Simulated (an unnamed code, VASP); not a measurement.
**SbSI: VASP beside the unnamed code**

Aim: how closely do two programs agree when they are given the same cell, functional and k mesh? The cell is taken from a series of runs on this material, whose earlier steps may have relaxed, scaled, displaced or heated it; both programs get it as it stands.

Calculated with the unnamed code; plane waves, with VASP 6.6.1 beside it; PBE0.

**1. The structure**

It takes space group Pna2_1 (No. 33, orthorhombic). The conventional cell has a = 9.151 Å, b = 10.703 Å, c = 4.143 Å, α = 90.00°, β = 90.00°, γ = 90.00°. Sb has 3 S at 2.49 to 2.78 Å and 2 I at 3.07 to 3.18 Å nearest. Nearest to S lie 3 Sb at 2.49 to 2.78 Å. Nearest to I lie 2 Sb at 3.07 to 3.18 Å. Farther neighbours and most contacts between anions are not listed.

Structure file:

```cif
data_structure
_symmetry_space_group_name_H-M 'P 1'
_symmetry_Int_Tables_number 1
_cell_length_a 9.1505
_cell_length_b 10.7029
_cell_length_c 4.1432
_cell_angle_alpha 90.000
_cell_angle_beta 90.000
_cell_angle_gamma 90.000
_cell_volume 405.78
loop_
_atom_site_label
_atom_site_type_symbol
_atom_site_fract_x
_atom_site_fract_y
_atom_site_fract_z
_atom_site_occupancy
Sb1 Sb 0.60438 0.37782 0.28102 1
Sb2 Sb 0.39562 0.62218 0.78102 1
Sb3 Sb 0.89562 0.87782 0.78102 1
Sb4 Sb 0.10438 0.12218 0.28102 1
S5 S 0.35002 0.45980 0.26733 1
S6 S 0.64998 0.54020 0.76733 1
S7 S 0.14998 0.95980 0.76733 1
S8 S 0.85002 0.04020 0.26733 1
I9 I 0.00985 0.68223 0.26096 1
I10 I 0.99015 0.31777 0.76096 1
I11 I 0.49015 0.18223 0.76096 1
I12 I 0.50985 0.81777 0.26096 1
```

**2. The unnamed code: single point, PBE0**

The unnamed code runs on its default PAW (the set named soft_2) files.

With cell and atoms fixed, the geometry can't cause a difference; cores, projectors, grids and the points listed under the comparison can.

Contents of input.yaml:

```yaml
crystal:
  lattice:
    - [9.150549, 0.0, 0.0]
    - [0.0, 10.702902, 0.0]
    - [0.0, 0.0, 4.14322]
  atoms:
    - { symbol: Sb, position: [0.604376, 0.377816, 0.281016] }
    - { symbol: Sb, position: [0.395624, 0.622184, 0.781016] }
    - { symbol: Sb, position: [0.895624, 0.877816, 0.781016] }
    - { symbol: Sb, position: [0.104376, 0.122184, 0.281016] }
    - { symbol: S, position: [0.350023, 0.459803, 0.267326] }
    - { symbol: S, position: [0.649977, 0.540197, 0.767326] }
    - { symbol: S, position: [0.149977, 0.959803, 0.767326] }
    - { symbol: S, position: [0.850023, 0.040197, 0.267326] }
    - { symbol: I, position: [0.009848, 0.68223, 0.260958] }
    - { symbol: I, position: [0.990152, 0.31777, 0.760958] }
    - { symbol: I, position: [0.490152, 0.18223, 0.760958] }
    - { symbol: I, position: [0.509848, 0.81777, 0.260958] }
kpoints:
  mp_grid: { grid: [2, 2, 4] }
  band_path:
    path:
      - [0.0, 0.0, 0.0]
      - [0.5, 0.0, 0.0]
      - [0.5, 0.5, 0.0]
      - [0.0, 0.5, 0.0]
      - [0.0, 0.0, 0.5]
      - [0.5, 0.0, 0.5]
      - [0.5, 0.5, 0.5]
      - [0.0, 0.5, 0.5]
      - [0.5, 0.0, 0.15]
    npoints: 1
hamiltonian:
  xc: pbe0
scf:
  occupations: { method: fixed }
  n_extra_bands: 8
output:
  eigenvalues: true
```

On the command line:

```
dft run input.yaml --threads 24 --pin off --max-ram 82944MiB --backend cuda --events-out ev --progress --plain --runs-dir out --devices 1 --max-vram 78GiB
```

Numbers of over 12 decimals in the logs are rounded to 6 here.

Output:

```text
scf.n_extra_bands = 8 over 76 filled bands (N_el = 152.0): the run solves 84 bands
GPUs: using 1 of 1 available (devices: 1).
Engine: dft, aarch64-unknown-linux-gnu
Pseudopotentials: kind: paw
Pseudopotential: Sb, paw, valence charge 15, recommended cutoff 420 eV (normal), Sb.paw
Pseudopotential: S, paw, valence charge 6, recommended cutoff 420 eV (normal), S.paw
Pseudopotential: I, paw, valence charge 17, recommended cutoff 420 eV (normal), I.paw
Functional definition: PBE0
  parameter a = 0.25
  parameter kappa = 0.804
  parameter beta = 0.066725
  exchange = (1 - a)*pbe_x(kappa = kappa, mu = beta*pi^2/3) + a*exact_x
  correlation = pbe_c(beta = beta)
davidson cushion auto → on  (no smearing: the cushion is to keep the highest requested band from converging to the state above it; pin scf.eigensolver.cushion to override)
[...]
Crystal: 12 atoms, lattice volume = 405.776 Å³
Basis set: ecut = 420 eV, 7949 PW (Γ)
Bands: 84, of which v1, the nominal top of the filled ones, is band 76 counted from 1 (75 counted from 0)
Symmetry: 4 space group operations
Space group: Pna21 (ITA 33), of the structure as read, at distance tolerance 7.4e-5 Å
k-points: 12 of 16 (time reversal used)
Non-local potential: Sb, projectors of the file, l = 0: 2, l = 1: 2, l = 2: 2, l = 3: 2
Non-local potential: S, projectors of the file, l = 0: 2, l = 1: 2, l = 2: 2
Non-local potential: I, projectors of the file, l = 0: 2, l = 1: 2, l = 2: 2, l = 3: 2
PAW form: soft (Blöchl's): semilocal exchange-correlation on the pseudo side does not see the compensation charge
PAW frozen core: Sb, regenerated for the run's functional, and the local potential with it (the file was generated under x = pbe(κ = 0.804, μ = 0.219515), c = pbe(β = 0.066725))
PAW frozen core: S, regenerated for the run's functional, and the local potential with it (the file was generated under x = pbe(κ = 0.804, μ = 0.219515), c = pbe(β = 0.066725))
PAW frozen core: I, regenerated for the run's functional, and the local potential with it (the file was generated under x = pbe(κ = 0.804, μ = 0.219515), c = pbe(β = 0.066725))
PAW one-centre angular grid: Sb, 590 points (default); XC on 64 Gauss nodes
PAW one-centre angular grid: S, 110 points (default); XC on 64 Gauss nodes
PAW one-centre angular grid: I, 590 points (default); XC on 64 Gauss nodes
Initial density: superposition of atomic densities (neutral atoms: chi_scale 0, normalization atom), corrected by the library's trained network
Initial wavefunctions: pseudopotential atomic-orbital guess
[...]
Functional: x = pbe(κ = 0.804, μ = 0.219515), c = pbe(β = 0.066725), warm-up for x = 0.75 pbe(κ = 0.804, μ = 0.219515) + 0.25 exact, c = pbe(β = 0.066725)
SCF iter   1: F=—  HF=-59601.643408 eV  |F-HF|=—  |Δ(HF+E_count)|=         —  Δρ=1.28e-3  dr2=6.84e-3  ethr=1.77e-3  ⟨swp⟩=6.1  Hψ=4192  notcnv=0
preconditioner: auto → none  [insulator: Δε(μ)=1.779 eV  Ē_g=7.601 eV  n_scr=82 (ndim 8)  ℏωp=15.6 eV  f_vac=0.065]
SCF iter   2: F=—  HF=-59601.650070 eV  |F-HF|=—  |Δ(HF+E_count)|=   6.66e-3  Δρ=7.70e-4  dr2=4.53e-3  ethr=4.50e-6  ⟨swp⟩=5.2  Hψ=3742  notcnv=0
[...]
SCF iter   4: F=-59601.650469 eV  HF=-59601.650378 eV  |F-HF|=9.07e-5  |Δ(HF+E_count)|=   5.52e-4  Δρ=1.92e-4  dr2=1.23e-4  ethr=5.26e-7  ⟨swp⟩=3.0  Hψ=2602  notcnv=0
SCF 1 stopped early in 4 iterations: F = -59601.650469 eV  dr2 = 1.23e-4
  greatest PAW one-centre occupation: 0.999 electrons in one spin orbital (limit 2), on the I atom at site 8 (counted from 0), in its partial waves of l = 2
[...]
Exchange kernel: α = 0.2500, full range, Wigner–Seitz truncation, v(0) = 11862.7320 eV·Å³, q-mesh 2×2×4, nearest image of the exchange supercell L = 16.57 Å, pair-density grid 40×48×20, without the augmentation charges, whose exchange is taken in its separable form by FFT convolution over the k-point mesh (sized by the pseudopotential files, 64×72×30 at the most), smooth part of the exact exchange by density-matrix convolution in up to 9.49 GiB of GPU memory as planned if the GPU has room (build and FFT work areas not counted)
Frozen-core exchange: fock
SCF iter   1: F=—  HF=-59632.891183 eV  |F-HF|=—  |Δ(HF+E_count)|=         —  Δρ=4.03e-3  dr2=1.27e-1  ethr=8.06e-7  ⟨swp⟩=8.0  Hψ=5164  notcnv=0
preconditioner: auto → none  [insulator: Δε(μ)=3.144 eV  Ē_g=9.598 eV  n_scr=82 (ndim 8)  ℏωp=15.6 eV  f_vac=0.065]
SCF iter   2: F=—  HF=-59632.859352 eV  |F-HF|=—  |Δ(HF+E_count)|=   3.18e-2  Δρ=1.93e-3  dr2=4.19e-2  ethr=8.06e-7  ⟨swp⟩=5.2  Hψ=4272  notcnv=0
[...]
SCF iter   7: F=-59632.906123 eV  HF=-59632.906135 eV  |F-HF|=1.18e-5  |Δ(HF+E_count)|=   8.67e-5  Δρ=6.24e-5  dr2=4.53e-5  ethr=1.26e-8  ⟨swp⟩=3.0  Hψ=4713  notcnv=0
SCF 2 stopped early in 7 iterations: F = -59632.906123 eV  dr2 = 4.53e-5
  greatest PAW one-centre occupation: 0.999 electrons in one spin orbital (limit 2), on the I atom at site 10 (counted from 0), in its partial waves of l = 2
hybrid outer 1: dexx = +6.630e-2 eV, tail = 3.63e-4 eV
[...]
Exchange kernel: α = 0.2500, full range, Wigner–Seitz truncation, v(0) = 11862.7320 eV·Å³, q-mesh 2×2×4, nearest image of the exchange supercell L = 16.57 Å, pair-density grid 40×48×20, without the augmentation charges, whose exchange is taken in its separable form by FFT convolution over the k-point mesh (sized by the pseudopotential files, 64×72×30 at the most), smooth part of the exact exchange by density-matrix convolution in up to 9.49 GiB of GPU memory as planned if the GPU has room (build and FFT work areas not counted)
Frozen-core exchange: fock
SCF iter   1: F=—  HF=-59632.904138 eV  |F-HF|=—  |Δ(HF+E_count)|=         —  Δρ=5.07e-5  dr2=2.00e-5  ethr=1.19e-6  ⟨swp⟩=3.0  Hψ=2319  notcnv=0
[...]
SCF iter   2: F=—  HF=-59632.904151 eV  |F-HF|=—  |Δ(HF+E_count)|=   1.33e-5  Δρ=3.08e-5  dr2=7.03e-6  ethr=1.08e-8  ⟨swp⟩=4.2  Hψ=3264  notcnv=0
iter 3 solved again at ethr=1.32e-10 eV; its pass at ethr=3.68e-9 eV (dr2=2.00e-7 eV) is discarded
SCF iter   3: F=—  HF=-59632.904149 eV  |F-HF|=—  |Δ(HF+E_count)|=   1.73e-6  Δρ=1.08e-5  dr2=3.71e-7  ethr=1.32e-10  ⟨swp⟩=3.0  Hψ=4864  notcnv=0
SCF iter   4: F=—  HF=-59632.904150 eV  |F-HF|=—  |Δ(HF+E_count)|=   1.13e-6  Δρ=4.42e-6  dr2=2.06e-7  ethr=1.32e-10  ⟨swp⟩=5.2  Hψ=2946  notcnv=0  defer=20
SCF iter   5: F=-59632.904150 eV  HF=-59632.904150 eV  |F-HF|=3.02e-9  |Δ(HF+E_count)|=   5.20e-8  Δρ=7.17e-7  dr2=1.47e-8  ethr=1.25e-10  ⟨swp⟩=3.0  Hψ=2562  notcnv=0
SCF 3 converged in 5 iterations: F = -59632.904150 eV  dr2 = 1.47e-8
[...]
hybrid outer 2: dexx = +1.866e-5 eV, tail = 1.67e-7 eV, Δε = 3.53e-3 eV (about 1.11e-4 eV left of the loop's levels)
[...]
NSCF: frozen V_eff on 9 k-points
hybrid SCF converged: 2 outer / 12 inner (+4 warm-up), last move |dexx| = 1.87e-5 eV, tail = 1.67e-7 eV
Stability not checked: this state was not tested for a lower state beside it, because the functional holds exact exchange (a hybrid, or Hartree-Fock), whose exchange loop this test does not read (fock_operator; see scf.lower_state_search)
Free energy (F): -59632.904150 eV
Frozen-core exchange: fock
Harris-Foulkes:  -59632.904150 eV  (|F-HF|=3.02e-9)
Internal energy: -59632.904150 eV  (E = F + TS)
E sigma→0 (E₀):  -59632.904150 eV
Fermi energy:    4.175870 eV
--- Per-component energies (eV) ---
  E_band       = -2838.556847
  E_kinetic    = 1991.412251
  E_local      = -16713.021433  (includes V_loc(G=0)·N_el)
  E_nonlocal   = 1192.753536
  E_hartree    = 7971.131367
  E_xc         = -1116.516290
  E_vxc        = -959.875276  (∫ρ·V_xc dr)
  E_exx        = -469.045743  (= α·E_x^exact, valence–valence)
  E_paw        = -39855.676595  (= ΣΔE_a)
  E_vpaw       = -3353.994564  (= ΣTr[D̂ρ^β])
  E_aug_tail   = -0.000044  (compensation charges beyond the density's cutoff)
  E_ewald      = -12632.353568
  E_core_change = -1.587631  (= ΣΔE_core)
  E_smearing   = -0.000000  (= −TS)
  E_closure    = -0.000000  (closes the sum)
  Σ components = -59632.904150   (vs F -59632.904150, Δ=0.00e0)
--- Band table (eV; the first three rows and the last of 12) ---
  k-point 0: bands = ["-42.1432", "-42.1432", "-42.1431", "-42.1431", "-42.1386", "-42.1385", "-42.1385", "-42.1385", "-42.0657", "-42.0657", "-42.0656", "-42.0656", "-42.0287", "-42.0287", "-42.0287", "-42.0286", "-42.0147", "-42.0147", "-42.0146", "-42.0146", "-27.0695", "-27.0694", "-27.0683", "-27.0683", "-27.0645", "-27.0645", "-27.0635", "-27.0635", "-26.9947", "-26.9946", "-26.9887", "-26.9887", "-26.9836", "- [...]
  k-point 1: bands = ["-42.1431", "-42.1431", "-42.1431", "-42.1431", "-42.1383", "-42.1383", "-42.1383", "-42.1383", "-42.0657", "-42.0657", "-42.0657", "-42.0657", "-42.0287", "-42.0287", "-42.0287", "-42.0287", "-42.0145", "-42.0145", "-42.0145", "-42.0145", "-27.0714", "-27.0714", "-27.0707", "-27.0707", "-27.0617", "-27.0617", "-27.0609", "-27.0609", "-26.9927", "-26.9927", "-26.9891", "-26.9891", "-26.9845", "- [...]
  k-point 2: bands = ["-42.1431", "-42.1431", "-42.1431", "-42.1431", "-42.1381", "-42.1381", "-42.1381", "-42.1381", "-42.0657", "-42.0657", "-42.0657", "-42.0657", "-42.0287", "-42.0287", "-42.0287", "-42.0287", "-42.0143", "-42.0143", "-42.0143", "-42.0143", "-27.0732", "-27.0732", "-27.0732", "-27.0732", "-27.0588", "-27.0588", "-27.0588", "-27.0588", "-26.9902", "-26.9902", "-26.9901", "-26.9901", "-26.9836", "- [...]
  k-point 11: bands = ["-42.1431", "-42.1431", "-42.1431", "-42.1431", "-42.1381", "-42.1381", "-42.1381", "-42.1381", "-42.0657", "-42.0657", "-42.0657", "-42.0657", "-42.0287", "-42.0287", "-42.0287", "-42.0287", "-42.0143", "-42.0143", "-42.0143", "-42.0143", "-27.0732", "-27.0732", "-27.0732", "-27.0732", "-27.0588", "-27.0588", "-27.0588", "-27.0588", "-26.9902", "-26.9902", "-26.9901", "-26.9901", "-26.9836", " [...]
```

It took 14 s on 1 × NVIDIA GB200 (shared by up to 2 runs) with 24 threads of Arm Neoverse V2, shared host; peak memory 2.4 GiB.

(Continued in part 2 of 2.)

[Lines on the potential files, build, host, timing and source positions are cut from VASP's logs without a mark.]

[Logs are printed without paths, hosts, clocks, repeated set-up lines and the standing remarks that a program may print on its own settings, such as how far it seeks lower states.]

[Hosts, paths, dates, database ids (printed as entryN), source tags and the programs' standing remarks are cut or masked in the printed files.]

[VASP runs that did not converge can be left out without a line of their own.]
